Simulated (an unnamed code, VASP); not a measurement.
# TiSi2 (Zhiqinite): VASP beside the unnamed code

Aim: how closely do two programs agree when they are given the same cell, functional and k mesh? Of the first pair: The structure shown is the start of the unnamed-code relaxation below; VASP solves that cell, so the two are compared at the walk's first step.

Program: the unnamed code. Level of theory: plane waves, with VASP 6.6.1 beside it; PBEsol. Results are calculated unless marked as measured.

## 1. Starting point

It takes space group Fddd (No. 70, orthorhombic). Conventional cell: a = 4.592 Å, b = 7.858 Å, c = 8.253 Å, α = 90.00°, β = 90.00°, γ = 90.00°. Si has 5 Si at 2.44 to 2.66 Å and 5 Ti at 2.46 to 2.64 Å nearest. Ti has 10 Si at 2.46 to 2.64 Å nearest. Farther neighbours are not listed.

## 2. The unnamed code: relaxation, PBEsol

The unnamed code runs on its PAW soft_1 files.

The two programs are compared at the cell with which this relaxation starts, whose forces are those of its first step.

Input file input.yaml:

```yaml
crystal:
  lattice:
    - [0.0, 3.9287530876, 4.126730497]
    - [2.2958650125, 0.0, 4.126730497]
    - [2.2958650125, 3.9287530876, 0.0]
  atoms:
    - { symbol: Si, position: [0.0858420391, 0.4141579609, 0.0858420391] }
    - { symbol: Si, position: [0.4141579609, 0.0858420391, 0.4141579609] }
    - { symbol: Si, position: [0.1641579609, 0.8358420391, 0.1641579609] }
    - { symbol: Si, position: [0.8358420391, 0.1641579609, 0.8358420391] }
    - { symbol: Ti, position: [0.75, 0.75, 0.75] }
    - { symbol: Ti, position: [0.5, 0.5, 0.5] }
kpoints:
  mp_grid: { grid: [12, 12, 12] }
hamiltonian:
  xc: pbesol
  pseudopotentials: { kind: paw, paw: { folder: soft_1 }, xc_functional: pbe }
scf:
  occupations: { method: methfessel_paxton, width: 0.2 }
output:
  forces: true
  stress: true
  eigenvalues: true
relax:
  adjacent_minimum: "off"
  f_tol: 0.001
  max_steps: 60
  cell: { stress_tol: 0.01, fix: [volume] }
```

Started as:

```
$ dft run input.yaml --threads 4 --pin off --max-ram 16384MiB --backend cpu --events-out ev --progress --plain --runs-dir out
```

Numbers of over 12 decimals in the logs are rounded to 6 here.

The log of the run:

```text
Engine: dft, x86_64-unknown-linux-gnu
Pseudopotentials: kind: paw
Pseudopotential: Si, paw, valence charge 4, recommended cutoff 420 eV (normal), soft_1/Si.paw
Pseudopotential: Ti, paw, valence charge 12, recommended cutoff 420 eV (normal), soft_1/Ti.paw
Functional definition: PBEsol
  exchange = pbesol_x
  correlation = pbesol_c
Crystal: 6 atoms, lattice volume = 74.445 Å³
Basis set: ecut = 420 eV, 1459 PW (Γ), exchange–correlation on 80×64×64 points (8 copies of the dense FFT grid, shifted against one another)
Bands: 26, of which v1, the nominal top of the filled ones, is band 20 counted from 1 (19 counted from 0)
Symmetry: 8 space group operations
Space group: Fddd (ITA 70), of the structure as read, at distance tolerance 4.2e-5 Å
k-points: 280 of 1728
Non-local potential: Si, projectors of the file, l = 0: 2, l = 1: 2, l = 2: 1
Non-local potential: Ti, projectors of the file, l = 0: 3, l = 1: 2, l = 2: 3, l = 3: 1
PAW form: soft (Blöchl's): semilocal exchange-correlation on the pseudo side does not see the compensation charge
PAW frozen core: Si, regenerated for the run's functional, and the local potential with it (the file was generated under x = pbe(κ = 0.804, μ = 0.219515), c = pbe(β = 0.066725))
PAW frozen core: Ti, regenerated for the run's functional, and the local potential with it (the file was generated under x = pbe(κ = 0.804, μ = 0.219515), c = pbe(β = 0.066725))
PAW one-centre angular grid: Si, 110 points (default); XC on 64 Gauss nodes
PAW one-centre angular grid: Ti, 590 points (default); XC on 64 Gauss nodes
Initial density: superposition of atomic densities (chi_scale 0.1, normalization cell, long waves kept (reshape's long-wave potential 0.00 eV rms))
Initial wavefunctions: pseudopotential atomic-orbital guess
Functional: x = pbesol(κ = 0.804, μ = 0.123457), c = pbesol(β = 0.046)
SCF iter   1: F=—  HF=-7438.088272 eV  |F-HF|=—  |Δ(HF+E_count)|=         —  Δρ=4.16e-2  dr2=2.18e0  ethr=3.10e-3  ⟨swp⟩=6.2  Hψ=34323  notcnv=0
preconditioner: auto → Kerker (q_TF=auto, 2.460 Å⁻¹)  [metal: Δε(μ)=0.005 eV  Ē_g=6.866 eV  σ=0.200 eV  W_gap=0.02  n_scr=16 (ndim 8)  ℏωp=21.1 eV  f_vac=0.000  D(μ)=1.72/eV (n_scr^D=12)]
SCF iter   2: F=—  HF=-7437.617390 eV  |F-HF|=—  |Δ(HF+E_count)|=   4.71e-1  S|Δr|=    0.00e0  Δρ=2.58e-2  dr2=7.82e-1  ethr=3.10e-3  ⟨swp⟩=1.7  Hψ=9876  notcnv=0  defer=98
SCF iter   3: F=—  HF=-7437.332478 eV  |F-HF|=—  |Δ(HF+E_count)|=   2.85e-1  S|Δr|=    0.00e0  Δρ=2.36e-3  dr2=3.58e-3  ethr=1.95e-3  ⟨swp⟩=2.1  Hψ=11861  notcnv=0  defer=101
SCF iter   4: F=—  HF=-7437.331178 eV  |F-HF|=—  |Δ(HF+E_count)|=   1.30e-3  S|Δr|=    0.00e0  Δρ=7.23e-4  dr2=3.76e-4  ethr=8.94e-6  ⟨swp⟩=2.1  Hψ=11480  notcnv=0  defer=156
SCF iter   5: F=—  HF=-7437.331107 eV  |F-HF|=—  |Δ(HF+E_count)|=   7.16e-5  S|Δr|=    0.00e0  Δρ=1.17e-4  dr2=7.61e-6  ethr=9.41e-7  ⟨swp⟩=2.2  Hψ=9549  notcnv=0  defer=156
SCF iter   6: F=—  HF=-7437.331102 eV  |F-HF|=—  |Δ(HF+E_count)|=   4.37e-6  S|Δr|=    0.00e0  Δρ=2.05e-5  dr2=2.48e-7  ethr=1.90e-8  ⟨swp⟩=2.6  Hψ=10816  notcnv=0  defer=271
SCF iter   7: F=-7437.331102 eV  HF=-7437.331102 eV  |F-HF|=3.27e-9  |Δ(HF+E_count)|=   5.70e-8  S|Δr|=    0.00e0  Δρ=3.45e-6  dr2=7.37e-9  ethr=2.50e-10  ⟨swp⟩=9.5  Hψ=32115  notcnv=0
SCF 1 converged in 7 iterations: F = -7437.331102 eV  dr2 = 7.37e-9
  greatest PAW one-centre occupation: 0.998 electrons in one spin orbital (limit 2), on the Ti atom at site 5 (counted from 0), in its partial waves of l = 0
relax step   1: F+E_penalty+E_count = -7437.33110242 eV  Δ(F+E_penalty+E_count) = +0.000e0 eV  max|allowed force component| = 1.104e-2 eV/Å  Δτ_max = 0.0000 Å  P = +20.062 GPa  Ω = 74.445 Å³  fix = [volume]  reactions: volume +20.062 GPa  (7 SCF iters, dr2 threshold 1.00e-7 eV, accepted)
[...]
relax step   3: F+E_penalty+E_count = -7437.33146016 eV  Δ(F+E_penalty+E_count) = -8.696e-6 eV  max|allowed force component| = 1.111e-3 eV/Å  Δτ_max = 0.0001 Å  P = +19.992 GPa  Ω = 74.445 Å³  energy of the carried Pulay correction = +4.774e-18 eV  fix = [volume]  reactions: volume +19.992 GPa  (3 SCF iters, dr2 threshold 2.63e-8 eV, accepted)
[...]
relax step   4: F+E_penalty+E_count = -7437.33146003 eV  Δ(F+E_penalty+E_count) = +1.336e-7 eV  max|allowed force component| = 1.535e-3 eV/Å  Δτ_max = 0.0003 Å  P = +19.991 GPa  Ω = 74.445 Å³  fix = [volume]  (4 SCF iters, dr2 threshold 4.97e-10 eV, rejected (line search))
[...]
relax step   5: F+E_penalty+E_count = -7437.33146060 eV  Δ(F+E_penalty+E_count) = -4.388e-7 eV  max|allowed force component| = 2.530e-4 eV/Å  Δτ_max = 0.0001 Å  P = +19.993 GPa  Ω = 74.445 Å³  fix = [volume]  reactions: volume +19.993 GPa  (6 SCF iters, accepted)
[...]
relax step   6: F+E_penalty+E_count = -7437.33146094 eV  Δ(F+E_penalty+E_count) = -3.407e-7 eV  max|allowed force component| = 2.532e-4 eV/Å  Δτ_max = 0.0000 Å  P = +19.993 GPa  Ω = 74.445 Å³  fix = [volume]  reactions: volume +19.993 GPa  stress off target by 3.35e-3 GPa on what of the cell is left free  SCF on the basis re-selected at this cell (its energy is not comparable with the rows above)  (5 SCF iters)
basis re-selected at this cell: Δ(F+E_penalty+E_count) = -3.407e-7 eV, ΔP = +0.000 GPa vs the last step (what re-selecting the basis moved, of the pressure what is left beyond the Pulay correction that the steps carried, after the strain that the cell walked since its last selection, with what the two solves' SCF thresholds leave and, on support functions, any second-order correction that the steps lacked; it is no m [...]
SCF converged after 5 iterations
Stability not checked: this state was not tested for a lower state beside it, because cold or Methfessel-Paxton smearing, or corrected tetrahedra, fill the levels in a way that the test cannot read (fill_not_monotonic; see scf.lower_state_search)
Free energy (F): -7437.331461 eV
Harris-Foulkes:  -7437.331461 eV  (|F-HF|=1.82e-12)
Internal energy: -7437.331954 eV  (E = F + TS)
E sigma→0 (E₀):  -7437.331584 eV
Entropy (-TS):   0.000493 eV (0.082 meV/atom)
Fermi energy:    14.314780 eV
--- Per-component energies (eV) ---
  E_band       = -143.143743
  E_kinetic    = 753.825414
  E_local      = -2006.444643  (includes V_loc(G=0)·N_el)
  E_nonlocal   = 218.303084
  E_hartree    = 874.062302
  E_xc         = -469.046211
  E_vxc        = -500.716393  (∫ρ·V_xc dr)
  E_paw        = -4027.512140  (= ΣΔE_a)
  E_vpaw       = -356.235794  (= ΣTr[D̂ρ^β])
  E_aug_tail   = -0.000001  (compensation charges beyond the density's cutoff)
  E_ewald      = -2780.924772
  E_core_change = 0.405012  (= ΣΔE_core)
  E_smearing   = 0.000493  (= −TS)
  E_closure    = 0.000000  (closes the sum)
  Σ components = -7437.331461   (vs F -7437.331461, Δ=0.00e0)
--- Forces (eV/Å), atoms counted from 1 ---
  atom   1  Si     0.00000000    -0.00025316     0.00000000
  atom   2  Si     0.00000000     0.00025316     0.00000000
  atom   3  Si     0.00000000     0.00025316     0.00000000
  atom   4  Si     0.00000000    -0.00025316     0.00000000
  atom   5  Ti     0.00000000     0.00000000     0.00000000
  atom   6  Ti     0.00000000    -0.00000000     0.00000000
  max |Σ_I F_I| component: 1.39e-17 eV/Å
--- Stress (GPa, compression-positive) ---
       19.996052      -0.000000      -0.000000
       -0.000000      19.991276       0.000000
       -0.000000       0.000000      19.990788
  P = ⅓ Tr σ = 19.9927 GPa (199.927 kbar)
--- Band table (eV; the first three rows and the last of 280) ---
  k-point 0: bands = [... 16 lower, 11.7775, 12.3563, 12.5635, 12.9360, 13.2536, 16.6655, 17.9171, 18.1235, ... 2 higher]
  k-point 1: bands = [... 16 lower, 11.7911, 12.2774, 12.7926, 12.9388, 13.2427, 16.5742, 17.9555, 18.0982, ... 2 higher]
  k-point 2: bands = [... 16 lower, 12.1716, 12.3136, 13.0105, 13.0809, 13.3482, 16.3192, 17.7188, 17.7908, ... 2 higher]
  k-point 279: bands = [... 16 lower, 12.7682, 12.7682, 13.1758, 13.1758, 15.0670, 15.0670, 18.0336, 18.0336, ... 2 higher]
--- Relaxed structure (5 steps of the walk, 4 accepted, 1 SCFs on fresh bases) ---
  F+E_penalty+E_count = -7437.33146094 eV   max|allowed force component| = 2.532e-4 eV/Å   (the final SCF, on the basis selected at the relaxed cell)
  cell:  # Å, volume = 74.4453 Å³
    - [0, 3.924522, 4.132048]
    - [2.295383, 0, 4.132048]
    - [2.295383, 3.924522, 0]
  atoms:
    - { symbol: Si, position: [0.085744, 0.414256, 0.085744] }
    - { symbol: Si, position: [0.414256, 0.085744, 0.414256] }
    - { symbol: Si, position: [0.164256, 0.835744, 0.164256] }
    - { symbol: Si, position: [0.835744, 0.164256, 0.835744] }
    - { symbol: Ti, position: [0.750000, 0.750000, 0.75] }
    - { symbol: Ti, position: [0.5, 0.5, 0.5] }
```

Wall time 17 s (4 threads of AMD EPYC 9R45 (Zen 5), shared host); peak memory 0.79 GiB.

Reading the cycles: dr2 is the Hartree energy of the density residual (eV), the measure of convergence; HF is the Harris–Foulkes estimate of the energy, which meets the free energy F at convergence.

## 3. VASP: single point, PBEsol, start cell, pair 1

The same cell, functional, mesh and smearing now go to VASP, with its own data sets.

Lines of VASP's logs that name or quote its potential files are left out.

Input file INCAR:

```
SYSTEM = TiSi2
PREC = Accurate
ENCUT = 400
EDIFF = 1E-06
NELM = 120
ISMEAR = 1
SIGMA = 0.2
LREAL = .FALSE.
ALGO = Normal
GGA = PS
NBANDS = 26
LASPH = .TRUE.
LORBIT = 11
LWAVE = .FALSE.
LCHARG = .FALSE.
ISIF = 2
GGA_COMPAT = .FALSE.
KPAR = 2
```

Input file POSCAR:

```
TiSi2
1.0
    0.0000000000      3.9287530000      4.1267300000
    2.2958650000      0.0000000000      4.1267300000
    2.2958650000      3.9287530000      0.0000000000
Si Ti
4 2
Direct
    0.0858421039      0.4141581384      0.0858420794
    0.4141580479      0.0858421944      0.4141580234
    0.1641580479      0.8358421944      0.1641580234
    0.8358421039      0.1641581384      0.8358420794
    0.7500000759      0.7500001664      0.7500000514
    0.5000000759      0.5000001664      0.5000000514
```

Input file KPOINTS:

```
Automatic mesh
0
Gamma
12 12 12
0 0 0
```

The projector-augmented-wave data sets are Si and Ti_sv (PBE family, release 64).

Started as:

```
$ mpirun -np 2 vasp_std
```

The log of the run:

```text
[banner, memory and clock lines left out]
running    2 mpi-ranks, on    1 nodes
 distrk:  each k-point on    1 cores,    2 groups
 distr:  one band on    1 cores,    1 groups

 POSCAR found type information on POSCAR SiTi
 POSCAR found :  2 types and       6 ions
|                                                                             |
|               ----> ADVICE to this user running VASP <----                  |
|                                                                             |
|     You enforced a specific xc type in the INCAR file but a different       |
|     [... a line on the potential file left out ...]
|     I HOPE YOU KNOW WHAT YOU ARE DOING!                                     |
|                                                                             |

 LDA part: xc-table for (Slater+PW92), standard interpolation
 POSCAR, INCAR and KPOINTS ok, starting setup
 FFT: planning ... GRIDC
 FFT: planning ... GRID_SOFT
 FFT: planning ... GRID
 WAVECAR not read
 entering main loop
       N       E                     dE             d eps       ncg     rms          rms(c)
DAV:   1     0.353725256566E+03    0.35373E+03   -0.16556E+04 14568   0.140E+03
DAV:   2    -0.150619431016E+01   -0.35523E+03   -0.34903E+03 14632   0.428E+02
DAV:   3    -0.436899406222E+02   -0.42184E+02   -0.41448E+02 26050   0.124E+02
DAV:   4    -0.462870665913E+02   -0.25971E+01   -0.25891E+01 19398   0.290E+01
DAV:   5    -0.464332470405E+02   -0.14618E+00   -0.14615E+00 23330   0.609E+00    0.228E+01
DAV:   6    -0.435857217863E+02    0.28475E+01   -0.29763E+01 20560   0.439E+01    0.763E+00
DAV:   7    -0.432512329496E+02    0.33449E+00   -0.46690E+00 19254   0.170E+01    0.627E+00
DAV:   8    -0.431900335103E+02    0.61199E-01   -0.48860E-01 20898   0.585E+00    0.863E-01
DAV:   9    -0.431889258584E+02    0.11077E-02   -0.67733E-02 19964   0.224E+00    0.543E-01
DAV:  10    -0.431897151594E+02   -0.78930E-03   -0.29040E-03 20058   0.436E-01    0.216E-01
DAV:  11    -0.431897747466E+02   -0.59587E-04   -0.13470E-03 22536   0.299E-01    0.110E-01
DAV:  12    -0.431897623120E+02    0.12435E-04   -0.41808E-04 20176   0.177E-01    0.235E-02
DAV:  13    -0.431897579349E+02    0.43771E-05   -0.36918E-05 19358   0.590E-02    0.125E-02
DAV:  14    -0.431897576858E+02    0.24915E-06   -0.22277E-06 15064   0.125E-02
   1 F= -.43189758E+02 E0= -.43189900E+02  d E =0.425468E-03
```

Hardware: 2 MPI ranks of AMD EPYC 7R43 (Zen 3), shared host.

From OUTCAR (step 3):

```text
ion  position               nearest neighbor table
   1  0.086  0.414  0.086-   3 2.44   3 2.44   6 2.46   6 2.46   2 2.58   5 2.63   5 2.63   5 2.64
                             2 2.66   2 2.66   4 3.07   4 3.07   4 3.07   4 3.07
   2  0.414  0.086  0.414-   4 2.44   4 2.44   6 2.46   6 2.46   1 2.58   5 2.63   5 2.63   5 2.64
                             1 2.66   1 2.66   3 3.07   3 3.07   3 3.07   3 3.07
   3  0.164  0.836  0.164-   1 2.44   1 2.44   5 2.46   5 2.46   4 2.58   6 2.63   6 2.63   6 2.64
                             4 2.66   4 2.66   2 3.07   2 3.07   2 3.07   2 3.07
   4  0.836  0.164  0.836-   2 2.44   2 2.44   5 2.46   5 2.46   3 2.58   6 2.63   6 2.63   6 2.64
                             3 2.66   3 2.66   1 3.07   1 3.07   1 3.07   1 3.07
   5  0.750  0.750  0.750-   3 2.46   4 2.46   4 2.46   3 2.46   1 2.63   1 2.63   2 2.63   2 2.63
                             2 2.64   1 2.64
   6  0.500  0.500  0.500-   2 2.46   1 2.46   1 2.46   2 2.46   4 2.63   4 2.63   3 2.63   3 2.63
                             3 2.64   4 2.64

  LATTYP: Found a face centered orthorhombic cell.
 ALAT       =     4.5917300000
 B/A-ratio  =     1.7112299721
 C/A-ratio  =     1.7974619588

 Subroutine GETGRP returns: Found  8 space group operations
 (whereof  4 operations were pure point group operations)

The static configuration has the point symmetry D_2 .
 The point group associated with its full space group is D_2h.

 Found    280 irreducible k-points:

   k-points           NKPTS =    280   k-points in BZ     NKDIM =    280   number of bands    NBANDS=     26

   dimension x,y,z NGX =    40 NGY =   32 NGZ =   30
   dimension x,y,z NGXF=    80 NGYF=   64 NGZF=   60

   ENCUT  =  400.0 eV  29.40 Ry    5.42 a.u.   9.29  7.70  7.42*2*pi/ulx,y,z

   NELECT =      40.0000    total number of electrons

 k-points in reciprocal lattice and weights: Automatic mesh
   0.00000000  0.00000000  0.00000000       0.001
   0.08333333 -0.00000000  0.00000000       0.005
   0.16666667  0.00000000  0.00000000       0.005
   0.25000000  0.00000000  0.00000000       0.005
   0.33333333  0.00000000  0.00000000       0.005
   0.41666667  0.00000000  0.00000000       0.005
   0.50000000  0.00000000  0.00000000       0.002
   0.08333333  0.08333333  0.00000000       0.001
   0.16666667  0.08333333  0.00000000       0.005
[...]
-0.08333333  0.41666667  0.50000000       0.001
   0.00000000  0.50000000  0.50000000       0.001

 average (electrostatic) potential at core
       1 -77.1180       2 -77.1180       3 -77.1180       4 -77.1180       5 -67.8957
       6 -67.8957

 E-fermi :  11.6036

 k-point     1 :       0.0000    0.0000    0.0000
  band No.  band energies     occupation
    ...
     17       9.0762      2.00000
     18       9.6400      2.00000
     19       9.8519      2.00000
     20      10.2222      2.00000
     21      10.5439      2.00000
     22      13.9564     -0.00000
     23      15.1994     -0.00000
     24      15.4201     -0.00000
     25      15.6572      0.00000
     26      15.7018      0.00000

 k-point     2 :       0.0833   -0.0000    0.0000
  band No.  band energies     occupation
    ...
     17       9.0959      2.00000
     18       9.5621      2.00000
     19      10.0835      2.00000
     20      10.2255      2.00000
     21      10.5329      2.00000
     22      13.8654     -0.00000
     23      15.2363     -0.00000
     24      15.3833     -0.00000
     25      15.5176     -0.00000
     26      15.7039      0.00000

 k-point     3 :       0.1667    0.0000    0.0000
  band No.  band energies     occupation
    ...
     17       9.4695      2.00000
     18       9.6009      2.00000
     19      10.2991      2.00000
     20      10.3718      2.00000
     21      10.6391      2.00000
     22      13.6108     -0.00000
     23      15.0019     -0.00000
     24      15.0770     -0.00000
     25      15.2776     -0.00000
     26      15.4263     -0.00000

  Total        9.2037836      8.9566997      9.5883936      0.0000000      0.0000000      0.0000000
  in kB      198.0796497    192.7620214    206.3570509      0.0000000      0.0000000      0.0000000
  external PRESSURE =     199.0662407 kB  Pullay stress =       0.0000000 kB

  energy-cutoff  :      400.00
  volume of cell :       74.45
      direct lattice vectors                 reciprocal lattice vectors
     0.000000000  3.928753000  4.126730000    -0.217782840  0.127266845  0.121161307
     2.295865000  0.000000000  4.126730000     0.217782840 -0.127266845  0.121161307
     2.295865000  3.928753000  0.000000000     0.217782840  0.127266845 -0.121161307

 POSITION                                       TOTAL-FORCE (eV/Angst)
 -----------------------------------------------------------------------------------
      1.14793      0.67450      2.06337        -0.000000     -0.011736      0.000000
      1.14793      3.25425      2.06337        -0.000000      0.011736      0.000000
      2.29587      1.28987      4.12673         0.000000      0.011736     -0.000000
      2.29587      6.56763      4.12673         0.000000     -0.011736     -0.000000
      3.44380      5.89313      6.19010        -0.000000     -0.000000     -0.000000
      2.29587      3.92875      4.12673         0.000000      0.000000      0.000000
 -----------------------------------------------------------------------------------
    total drift:                               -0.000423     -0.000857     -0.001467

  FREE ENERGIE OF THE ION-ELECTRON SYSTEM (eV)
  ---------------------------------------------------
  free  energy   TOTEN  =       -43.1897576858 eV

  energy  without entropy=      -43.1901831541  energy(sigma->0) =      -43.18989951

 total charge
# of ion       s       p       d       tot
------------------------------------------
    1        0.771   0.933   0.000   1.704
    2        0.771   0.933   0.000   1.704
    3        0.771   0.933   0.000   1.704
    4        0.771   0.933   0.000   1.704
    5        2.198   6.220   2.214  10.632
    6        2.198   6.220   2.214  10.632
--------------------------------------------------
tot          7.477  16.172   4.429  28.079

[... 3 further parts left out ...]
```

The run ends at a pressure of 19.91 GPa, with forces up to 0.012 eV/Å.

## 4. Comparison

Known differences besides the potentials themselves: the cutoff is 420 eV in the unnamed code and 400 eV in VASP; the unnamed code makes its cores anew for this functional, VASP keeps those of its PBE data sets. Total energies have different zeros and are not compared.

The forces differ by 0.33 meV/Å r.m.s.; no other quantity is compared for this pair.

## 5. The unnamed code: relaxation, PBEsol

This run makes the geometry at which the two programs are then compared.

The structure compared here is the end of the unnamed-code relaxation.

This is the run of step 2 again, met here at its other cell.

[end of part 1 of 2]

[Lines on the potential files, build, host, timing and source positions are cut from VASP's logs without a mark.]

[Logs are printed without paths, hosts, clocks, repeated set-up lines and the standing remarks that a program may print on its own settings, such as how far it seeks lower states.]

[Hosts, paths, dates, database ids (printed as entryN), source tags and the programs' standing remarks are cut or masked in the printed files.]

[VASP runs that did not converge can be left out without a line of their own.]
